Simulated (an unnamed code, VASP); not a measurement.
**Cross-check of Na8Ca4Si22B10O67 (glassy 63SiO2-14B2O3-11Na2O-11CaO (mol %)) between VASP and the unnamed code**

One calculation is typed for both programs; each brings its own data sets. How far apart do they land? Of the first pair: The structure shown is the start of the unnamed-code relaxation below; VASP solves that cell, so the two are compared at the walk's first step.

Program: the unnamed code. Level of theory: plane waves, with VASP 6.6.1 beside it; RPBE. Results are calculated unless marked as measured.

## Step 1: Starting point

The cell holds 111 atoms: 22 Si, 10 B, 8 Na, 4 Ca and 67 O. Cell: a = 11.109 Å, b = 11.109 Å, c = 11.109 Å, α = 90.0°, β = 90.0°, γ = 90.0°. As first built, before any earlier steps moved the atoms or strained the cell (in the runner's words): 111 atoms (22 Si, 10 B, 8 Na, 4 Ca, 67 O) placed at random at 2.33 g/cm^3, melted at 3000 K for 20 ps at fixed volume with the Buckingham and Coulomb pair potential of Guillot and Sator (Geochim. Cosmochim. Acta 71, 1249 (2007)) with the boron terms of Wang et al. (J. Non-Cryst. Solids 498, 294 (2018)). Quenched from 3000 K to 300 K at 100 K/ps and fixed volume, held 10 ps at zero pressure.

## Step 2: unnamed code: relaxation, RPBE

The unnamed code runs on its default PAW (the set named soft_2) files.

The two programs are compared at the cell with which this relaxation starts, whose forces are those of its first step.

Contents of input.yaml:

```yaml
crystal:
  lattice:
    - [11.10884, 0.0, 0.0]
    - [0.0, 11.10884, 0.0]
    - [0.0, 0.0, 11.10884]
  atoms:
    - { symbol: Si, position: [0.04316, 0.65777, 0.32149] }
    - { symbol: Si, position: [0.23616, 0.92844, 0.44675] }
    - { symbol: Si, position: [0.56526, 0.9513, 0.13396] }
    - { symbol: Si, position: [0.17104, 0.2381, 0.17333] }
    - { symbol: Si, position: [0.84952, 0.29116, 0.85701] }
    - { symbol: Si, position: [0.37889, 0.75553, 0.12142] }
    - { symbol: Si, position: [0.01605, 0.4757, 0.10723] }
    - { symbol: Si, position: [0.18862, 0.37393, 0.66311] }
    - { symbol: Si, position: [0.73167, 0.89594, 0.9061] }
    - { symbol: Si, position: [0.12567, 0.10174, 0.60752] }
    - { symbol: Si, position: [0.75292, 0.49568, 0.56682] }
    - { symbol: Si, position: [0.99239, 0.86803, 0.86465] }
    - { symbol: Si, position: [0.63623, 0.74235, 0.32044] }
    - { symbol: Si, position: [0.36402, 0.35109, 0.90364] }
    - { symbol: Si, position: [0.33291, 0.70619, 0.74934] }
    - { symbol: Si, position: [0.556, 0.54717, 0.13114] }
    - { symbol: Si, position: [0.50849, 0.89839, 0.52896] }
    - { symbol: Si, position: [0.16866, 0.66256, 0.9567] }
    - { symbol: Si, position: [0.53602, 0.40617, 0.71694] }
    - { symbol: Si, position: [0.50582, 0.11882, 0.65922] }
    - { symbol: Si, position: [0.895, 0.94809, 0.60689] }
    - { symbol: Si, position: [0.31328, 0.61199, 0.33293] }
    - { symbol: B, position: [0.95499, 0.08526, 0.99127] }
    - { symbol: B, position: [0.34622, 0.41546, 0.15992] }
    - { symbol: B, position: [0.9485, 0.48951, 0.70908] }
    - { symbol: B, position: [0.56813, 0.76678, 0.75733] }
    - { symbol: B, position: [0.29025, 0.12113, 0.96746] }
    - { symbol: B, position: [0.28122, 0.97904, 0.77471] }
    - { symbol: B, position: [0.34613, 0.52747, 0.56015] }
    - { symbol: B, position: [0.74423, 0.08449, 0.75042] }
[... 75 atom lines left out ...]
    - { symbol: O, position: [0.66616, 0.47576, 0.6836] }
    - { symbol: O, position: [0.86722, 0.82812, 0.94241] }
    - { symbol: O, position: [0.69332, 0.41626, 0.45402] }
    - { symbol: O, position: [0.29572, 0.64318, 0.61765] }
    - { symbol: O, position: [0.78912, 0.01689, 0.8497] }
    - { symbol: O, position: [0.08045, 0.47307, 0.68801] }
kpoints:
  mp_grid: { grid: [1, 1, 1] }
hamiltonian:
  xc: rpbe
scf:
  occupations: { method: fermi_dirac, width: 0.05 }
output:
  forces: true
relax:
  f_tol: 0.05
  max_steps: 150
  cell: {}
```

Launch:

```
$ dft run input.yaml --threads 4 --pin off --max-ram 8192MiB --backend cpu --events-out ev --progress --plain --runs-dir out
```

Numbers of over 12 decimals in the logs are rounded to 6 here.

Output:

```text
Engine: dft, x86_64-unknown-linux-gnu
Pseudopotentials: kind: paw
Pseudopotential: Si, paw, valence charge 4, recommended cutoff 420 eV (normal), Si.paw
Pseudopotential: B, paw, valence charge 3, recommended cutoff 420 eV (normal), B.paw
Pseudopotential: Na, paw, valence charge 9, recommended cutoff 420 eV (normal), Na.paw
Pseudopotential: Ca, paw, valence charge 10, recommended cutoff 420 eV (normal), Ca.paw
Pseudopotential: O, paw, valence charge 6, recommended cutoff 420 eV (normal), O.paw
Functional definition: RPBE
  parameter kappa = 0.804
  parameter beta = 0.066725
  exchange = rpbe_x(kappa = kappa, mu = beta*pi^2/3)
  correlation = pbe_c(beta = beta)
Crystal: 111 atoms, lattice volume = 1370.901 Å³
Basis set: ecut = 420 eV, 26865 PW (Γ), exchange–correlation on 150×150×150 points (8 copies of the dense FFT grid, shifted against one another)
Bands: 427, of which v1, the nominal top of the filled ones, is band 316 counted from 1 (315 counted from 0)
Symmetry: 1 space group operations
Space group: P1 (ITA 1), of the structure as read, at distance tolerance 1.1e-4 Å
k-points: 1
Non-local potential: Si, projectors of the file, l = 0: 2, l = 1: 2, l = 2: 2
Non-local potential: B, projectors of the file, l = 0: 2, l = 1: 2, l = 2: 1
Non-local potential: Na, projectors of the file, l = 0: 3, l = 1: 2, l = 2: 1
Non-local potential: Ca, projectors of the file, l = 0: 3, l = 1: 2, l = 2: 2
Non-local potential: O, projectors of the file, l = 0: 2, l = 1: 2, l = 2: 1
PAW form: soft (Blöchl's): semilocal exchange-correlation on the pseudo side does not see the compensation charge
PAW frozen core: Si, regenerated for the run's functional, and the local potential with it (the file was generated under x = pbe(κ = 0.804, μ = 0.219515), c = pbe(β = 0.066725))
PAW frozen core: B, regenerated for the run's functional, and the local potential with it (the file was generated under x = pbe(κ = 0.804, μ = 0.219515), c = pbe(β = 0.066725))
PAW frozen core: Na, regenerated for the run's functional, and the local potential with it (the file was generated under x = pbe(κ = 0.804, μ = 0.219515), c = pbe(β = 0.066725))
PAW frozen core: Ca, regenerated for the run's functional, and the local potential with it (the file was generated under x = pbe(κ = 0.804, μ = 0.219515), c = pbe(β = 0.066725))
PAW frozen core: O, regenerated for the run's functional, and the local potential with it (the file was generated under x = pbe(κ = 0.804, μ = 0.219515), c = pbe(β = 0.066725))
PAW one-centre angular grid: Si, 110 points (default); XC on 64 Gauss nodes
PAW one-centre angular grid: B, 110 points (default); XC on 64 Gauss nodes
PAW one-centre angular grid: Na, 110 points (default); XC on 64 Gauss nodes
PAW one-centre angular grid: Ca, 110 points (default); XC on 64 Gauss nodes
PAW one-centre angular grid: O, 110 points (default); XC on 64 Gauss nodes
Initial density: superposition of atomic densities (neutral atoms: chi_scale 0, normalization atom), corrected by the library's trained network
Initial wavefunctions: pseudopotential atomic-orbital guess
Functional: x = rpbe, c = pbe(β = 0.066725)
SCF iter   1: F=—  HF=-73065.311217 eV  |F-HF|=—  |Δ(HF+E_count)|=         —  Δρ=5.08e-3  dr2=4.91e-1  ethr=1.77e-3  ⟨swp⟩=7.0  Hψ=2069  notcnv=0  defer=90
preconditioner: auto → Resta (q_TF=auto, 2.398 Å⁻¹)  ε∞=3.1  [insulator: Δε(μ)=2.208 eV  Ē_g=17.125 eV  σ=0.050 eV  W_gap=1.00  n_scr=304 (ndim 8)  ℏωp=24.7 eV  f_vac=0.125  D(μ)=0.00/eV (n_scr^D=0)  ε∞_Penn≈3.1]
SCF iter   2: F=—  HF=-73065.238150 eV  |F-HF|=—  |Δ(HF+E_count)|=   7.31e-2  Δρ=2.65e-3  dr2=9.86e-2  ethr=7.77e-5  ⟨swp⟩=2.0  Hψ=703  notcnv=0  defer=105
SCF iter   3: F=—  HF=-73065.234279 eV  |F-HF|=—  |Δ(HF+E_count)|=   3.87e-3  Δρ=1.08e-3  dr2=3.10e-2  ethr=1.56e-5  ⟨swp⟩=2.0  Hψ=532  notcnv=0  defer=105
SCF iter   4: F=—  HF=-73065.234838 eV  |F-HF|=—  |Δ(HF+E_count)|=   5.59e-4  Δρ=4.58e-4  dr2=3.09e-3  ethr=4.90e-6  ⟨swp⟩=3.0  Hψ=630  notcnv=0  defer=105
SCF iter   5: F=—  HF=-73065.235549 eV  |F-HF|=—  |Δ(HF+E_count)|=   7.11e-4  Δρ=2.10e-4  dr2=6.68e-4  ethr=4.89e-7  ⟨swp⟩=2.0  Hψ=532  notcnv=0  defer=105
SCF iter   6: F=—  HF=-73065.236154 eV  |F-HF|=—  |Δ(HF+E_count)|=   6.05e-4  Δρ=7.31e-5  dr2=9.91e-5  ethr=1.06e-7  ⟨swp⟩=2.0  Hψ=630  notcnv=0  defer=105
SCF iter   7: F=—  HF=-73065.233381 eV  |F-HF|=—  |Δ(HF+E_count)|=   2.77e-3  Δρ=4.16e-5  dr2=2.32e-5  ethr=1.57e-8  ⟨swp⟩=2.0  Hψ=746  notcnv=0  defer=105
SCF iter   8: F=—  HF=-73065.233399 eV  |F-HF|=—  |Δ(HF+E_count)|=   1.88e-5  Δρ=1.68e-5  dr2=4.55e-6  ethr=3.66e-9  ⟨swp⟩=2.0  Hψ=623  notcnv=0  defer=105
SCF iter   9: F=—  HF=-73065.233406 eV  |F-HF|=—  |Δ(HF+E_count)|=   6.79e-6  Δρ=7.37e-6  dr2=7.85e-7  ethr=7.20e-10  ⟨swp⟩=2.0  Hψ=626  notcnv=0  defer=105
[...]
- { symbol: Si, position: [0.845851, 0.285699, 0.880892] }
    - { symbol: Si, position: [0.384767, 0.755187, 0.131552] }
    - { symbol: Si, position: [0.015532, 0.489780, 0.099681] }
    - { symbol: Si, position: [0.175185, 0.376390, 0.679534] }
    - { symbol: Si, position: [0.718112, 0.876344, 0.902125] }
    - { symbol: Si, position: [0.135197, 0.090838, 0.617975] }
    - { symbol: Si, position: [0.752626, 0.476051, 0.561701] }
    - { symbol: Si, position: [0.967752, 0.873202, 0.879485] }
    - { symbol: Si, position: [0.647080, 0.758924, 0.327838] }
    - { symbol: Si, position: [0.353275, 0.360602, 0.894706] }
    - { symbol: Si, position: [0.325167, 0.715872, 0.748671] }
    - { symbol: Si, position: [0.561178, 0.560836, 0.142155] }
    - { symbol: Si, position: [0.502470, 0.893290, 0.530968] }
    - { symbol: Si, position: [0.169679, 0.693620, 0.963134] }
    - { symbol: Si, position: [0.521919, 0.404136, 0.683365] }
    - { symbol: Si, position: [0.506481, 0.116249, 0.663121] }
    - { symbol: Si, position: [0.897413, 0.939582, 0.622224] }
    - { symbol: Si, position: [0.296803, 0.603984, 0.323535] }
    - { symbol: B, position: [0.930777, 0.081367, 1.011045] }
    - { symbol: B, position: [0.353269, 0.421915, 0.145083] }
    - { symbol: B, position: [0.947386, 0.480507, 0.714653] }
    - { symbol: B, position: [0.549720, 0.768453, 0.753906] }
    - { symbol: B, position: [0.280544, 0.124137, 0.959603] }
    - { symbol: B, position: [0.291136, 0.991260, 0.776480] }
    - { symbol: B, position: [0.343753, 0.528758, 0.561800] }
    - { symbol: B, position: [0.737481, 0.081711, 0.751333] }
    - { symbol: B, position: [0.842183, 0.713106, 0.467106] }
    - { symbol: B, position: [0.761803, 0.423223, 0.071639] }
    - { symbol: Na, position: [0.367203, 0.085291, 0.217510] }
    - { symbol: Na, position: [0.046122, -0.000468034, 0.352103] }
    - { symbol: Na, position: [0.805950, 0.516136, 0.311212] }
    - { symbol: Na, position: [0.153227, 0.933097, 0.123876] }
    - { symbol: Na, position: [0.910151, 0.236423, 0.194393] }
    - { symbol: Na, position: [0.578125, 0.197980, -0.051483] }
    - { symbol: Na, position: [0.223590, 0.280885, 0.415791] }
    - { symbol: Na, position: [0.892439, 0.227603, 0.596654] }
    - { symbol: Ca, position: [0.075801, 0.686708, 0.605895] }
    - { symbol: Ca, position: [0.776725, 0.562391, 0.860795] }
    - { symbol: Ca, position: [0.611498, 0.297532, 0.294835] }
    - { symbol: Ca, position: [0.854530, 0.842666, 0.163461] }
    - { symbol: O, position: [0.868654, 0.830582, 0.529141] }
    - { symbol: O, position: [0.476844, 0.394955, 0.823763] }
    - { symbol: O, position: [0.289784, 0.514529, 0.208048] }
    - { symbol: O, position: [0.459755, 0.696717, 0.794569] }
    - { symbol: O, position: [0.074690, 0.797600, 0.930965] }
    - { symbol: O, position: [0.785359, 0.025908, 0.641553] }
    - { symbol: O, position: [0.677900, 0.534462, 0.063060] }
    - { symbol: O, position: [0.224348, 0.079104, 0.505504] }
    - { symbol: O, position: [0.922372, 0.396127, 0.821476] }
    - { symbol: O, position: [-0.00164711, 0.542744, 0.235275] }
    - { symbol: O, position: [0.305427, 0.300424, 0.188731] }
    - { symbol: O, position: [0.262405, 0.756609, 0.058296] }
    - { symbol: O, position: [0.365383, 0.214809, 0.933091] }
    - { symbol: O, position: [0.116602, 0.241482, 0.636177] }
    - { symbol: O, position: [0.138318, 0.852112, 0.502067] }
    - { symbol: O, position: [0.953347, 0.654691, 0.433672] }
    - { symbol: O, position: [0.441322, 0.896776, 0.126401] }
    - { symbol: O, position: [0.921610, 0.603219, 0.742451] }
    - { symbol: O, position: [0.360409, 0.551435, 0.435802] }
    - { symbol: O, position: [0.164883, 0.637515, 0.363296] }
    - { symbol: O, position: [0.176943, 0.029540, 0.735703] }
    - { symbol: O, position: [0.545858, 0.836750, 0.655583] }
    - { symbol: O, position: [0.877369, 0.429447, 0.610580] }
    - { symbol: O, position: [0.243976, 0.959035, 0.308893] }
[...]
- { symbol: O, position: [0.300698, 0.859404, 0.749833] }
    - { symbol: O, position: [0.611689, 0.097219, 0.755171] }
    - { symbol: O, position: [0.659796, 0.458574, 0.680682] }
    - { symbol: O, position: [0.842781, 0.810319, 0.944397] }
    - { symbol: O, position: [0.711382, 0.389785, 0.450609] }
    - { symbol: O, position: [0.292866, 0.640023, 0.627005] }
    - { symbol: O, position: [0.766046, 0.00139185, 0.847705] }
    - { symbol: O, position: [0.072412, 0.473730, 0.682021] }
```

Run time: 2.7 min. Hardware: 4 threads of AMD EPYC 9R45 (Zen 5), shared host; peak memory 2.2 GiB.

The column dr2 measures how far the density is from self-consistency, as an energy; F and HF (Harris–Foulkes) agree once it is small.

## Step 3: VASP: single point, RPBE, start cell, pair 1

The same cell, functional, mesh and smearing now go to VASP, with its own data sets.

Lines of VASP's logs that name or quote its potential files are left out.

Contents of INCAR:

```
SYSTEM = Na8Ca4Si22B10O67
PREC = Accurate
ENCUT = 520
EDIFF = 1E-06
NELM = 120
ISMEAR = -1
SIGMA = 0.05
LREAL = Auto
ALGO = Normal
GGA = RP
NBANDS = 400
LORBIT = 11
LWAVE = .FALSE.
LCHARG = .FALSE.
ISIF = 2
LASPH = .TRUE.
GGA_COMPAT = .FALSE.
EFERMI = MIDGAP
NCORE = 4
```

Contents of POSCAR:

```
Na8Ca4Si22B10O67
1.0
   11.1088400000      0.0000000000      0.0000000000
    0.0000000000     11.1088400000      0.0000000000
    0.0000000000      0.0000000000     11.1088400000
Si B Na Ca O
22 10 8 4 67
Direct
    0.0431638227      0.6577734489      0.3214917129
    0.2361632718      0.9284407733      0.4467523162
    0.5652615395      0.9512964450      0.1339563807
    0.1710439614      0.2380986674      0.1733304287
    0.8495216422      0.2911555122      0.8570111731
    0.3788874446      0.7555334310      0.1214168176
    0.0160502807      0.4757022335      0.1072299178
    0.1886155530      0.3739274308      0.6631115400
    0.7316695533      0.8959441310      0.9060982065
    0.1256656861      0.1017387954      0.6075161763
    0.7529228974      0.4956773164      0.5668188578
    0.9923898445      0.8680294252      0.8646537352
    0.6362320458      0.7423457355      0.3204384976
    0.3640164050      0.3510897627      0.9036407042
    0.3329060460      0.7061943461      0.7493401651
    0.5559986461      0.5471678411      0.1311388048
    0.5084869347      0.8983926315      0.5289571188
    0.1686584738      0.6625624278      0.9566975490
    0.5360235632      0.4061720216      0.7169425431
    0.5058223901      0.1188242877      0.6592227451
    0.8949989378      0.9480917900      0.6068860475
    0.3132820348      0.6119900908      0.3329330515
    0.9549871994      0.0852564264      0.9912736163
    0.3462197673      0.4154619204      0.1599176872
    0.9484968728      0.4895110561      0.7090839368
    0.5681331264      0.7667767292      0.7573337990
    0.2902463263      0.1211287587      0.9674637496
    0.2812174809      0.9790401158      0.7747073502
    0.3461297489      0.5274718152      0.5601484944
    0.7442271200      0.0844912700      0.7504203859
[... 75 atom lines left out ...]
    0.6661631638      0.4757562446      0.6835997278
    0.8672192596      0.8281242686      0.9424116289
    0.6933217150      0.4162630842      0.4540168010
    0.2957194451      0.6431814663      0.6176522481
    0.7891192960      0.0168874518      0.8497016790
    0.0804494439      0.4730736963      0.6880106294
```

Contents of KPOINTS:

```
Automatic mesh
0
Gamma
1 1 1
0 0 0
```

Potentials, in the order of the species: Si, B, Na_pv, Ca_sv and O (PBE family, release 64).

Launch:

```
$ mpirun -np 16 vasp_gam
```

Output:

```text
[banner, memory and clock lines left out]
running   16 mpi-ranks, on    1 nodes
[...]
|                                                                             |
|               ----> ADVICE to this user running VASP <----                  |
|                                                                             |
|     You enforced a specific xc type in the INCAR file but a different       |
|     [... a line on the potential file left out ...]
|     I HOPE YOU KNOW WHAT YOU ARE DOING!                                     |
|                                                                             |

 LDA part: xc-table for (Slater+PW92), standard interpolation
 POSCAR, INCAR and KPOINTS ok, starting setup
[...]
entering main loop
       N       E                     dE             d eps       ncg     rms          rms(c)
DAV:   1     0.773387471245E+04    0.77339E+04   -0.34601E+05   800   0.167E+03
DAV:   2     0.170520400005E+03   -0.75634E+04   -0.71057E+04   920   0.455E+02
DAV:   3    -0.825234245349E+03   -0.99575E+03   -0.97442E+03   904   0.183E+02
DAV:   4    -0.879004514955E+03   -0.53770E+02   -0.53238E+02  1056   0.458E+01
[...]
DAV:  18    -0.775434808055E+03   -0.11176E-05   -0.26421E-05   856   0.139E-02    0.688E-03
DAV:  19    -0.775434808645E+03   -0.59062E-06   -0.12576E-05  1016   0.767E-03    0.538E-03
DAV:  20    -0.775434808434E+03    0.21128E-06   -0.16640E-06   576   0.445E-03
   1 F= -.77543481E+03 E0= -.77543481E+03  d E =-.912210E-07
```

From OUTCAR (step 3):

```text
  Total       38.6101161      2.0849464     26.0650596     -1.3590202     -9.1129891     -0.4238532
  in kB       45.1237885      2.4366847     30.4623336     -1.5882921    -10.6503848     -0.4953588
  external PRESSURE =      26.0076023 kB  Pullay stress =       0.0000000 kB

 POSITION                                       TOTAL-FORCE (eV/Angst)
 -----------------------------------------------------------------------------------
      0.47950      7.30710      3.57140        -0.037000      1.933214     -0.331648
      2.62350     10.31390      4.96290         0.671768     -0.596724      0.152775
      6.27940     10.56780      1.48810        -0.181268      0.665012      1.018457
      1.90010      2.64500      1.92550         0.858941      0.887207      1.194342
      9.43720      3.23440      9.52040         0.916549     -1.738853     -0.053209
[...]
1.34030      2.76580      6.95910        -0.572754     -0.739559     -0.948144
      1.28140      9.60210      5.46640        -0.198495     -0.630980      0.264418
     10.55020      7.34250      4.83930         1.498338     -1.246503      0.145695
      4.86460      9.89350      1.15600        -2.052044     -0.632663     -0.786544
     10.16860      6.79160      8.22920        -0.024653     -0.055280      0.316701
      4.38910      6.17750      4.87920        -0.344688      0.148745      0.270913
      1.96690      7.16000      4.20480        -0.166776     -0.456809      0.589195
      1.87520      0.28280      8.06940        -1.298512      0.436129     -0.522977
[...]
-----------------------------------------------------------------------------------
    total drift:                               -0.001759     -0.011621      0.010512

  FREE ENERGIE OF THE ION-ELECTRON SYSTEM (eV)
  ---------------------------------------------------
  free  energy   TOTEN  =      -775.4348084341 eV

  energy  without entropy=     -775.4348083429  energy(sigma->0) =     -775.43480839

[... 3 further parts left out ...]
[key lines of the parts left out:]
E-fermi :   3.8331
```

The run ends at a pressure of 2.60 GPa, with forces up to 5.0 eV/Å.

(Part 1 of 2 ends here.)

[Lines on the potential files, build, host, timing and source positions are cut from VASP's logs without a mark.]

[Logs are printed without paths, hosts, clocks, repeated set-up lines and the standing remarks that a program may print on its own settings, such as how far it seeks lower states.]

[Hosts, paths, dates, database ids (printed as entryN), source tags and the programs' standing remarks are cut or masked in the printed files.]

[VASP runs that did not converge can be left out without a line of their own.]
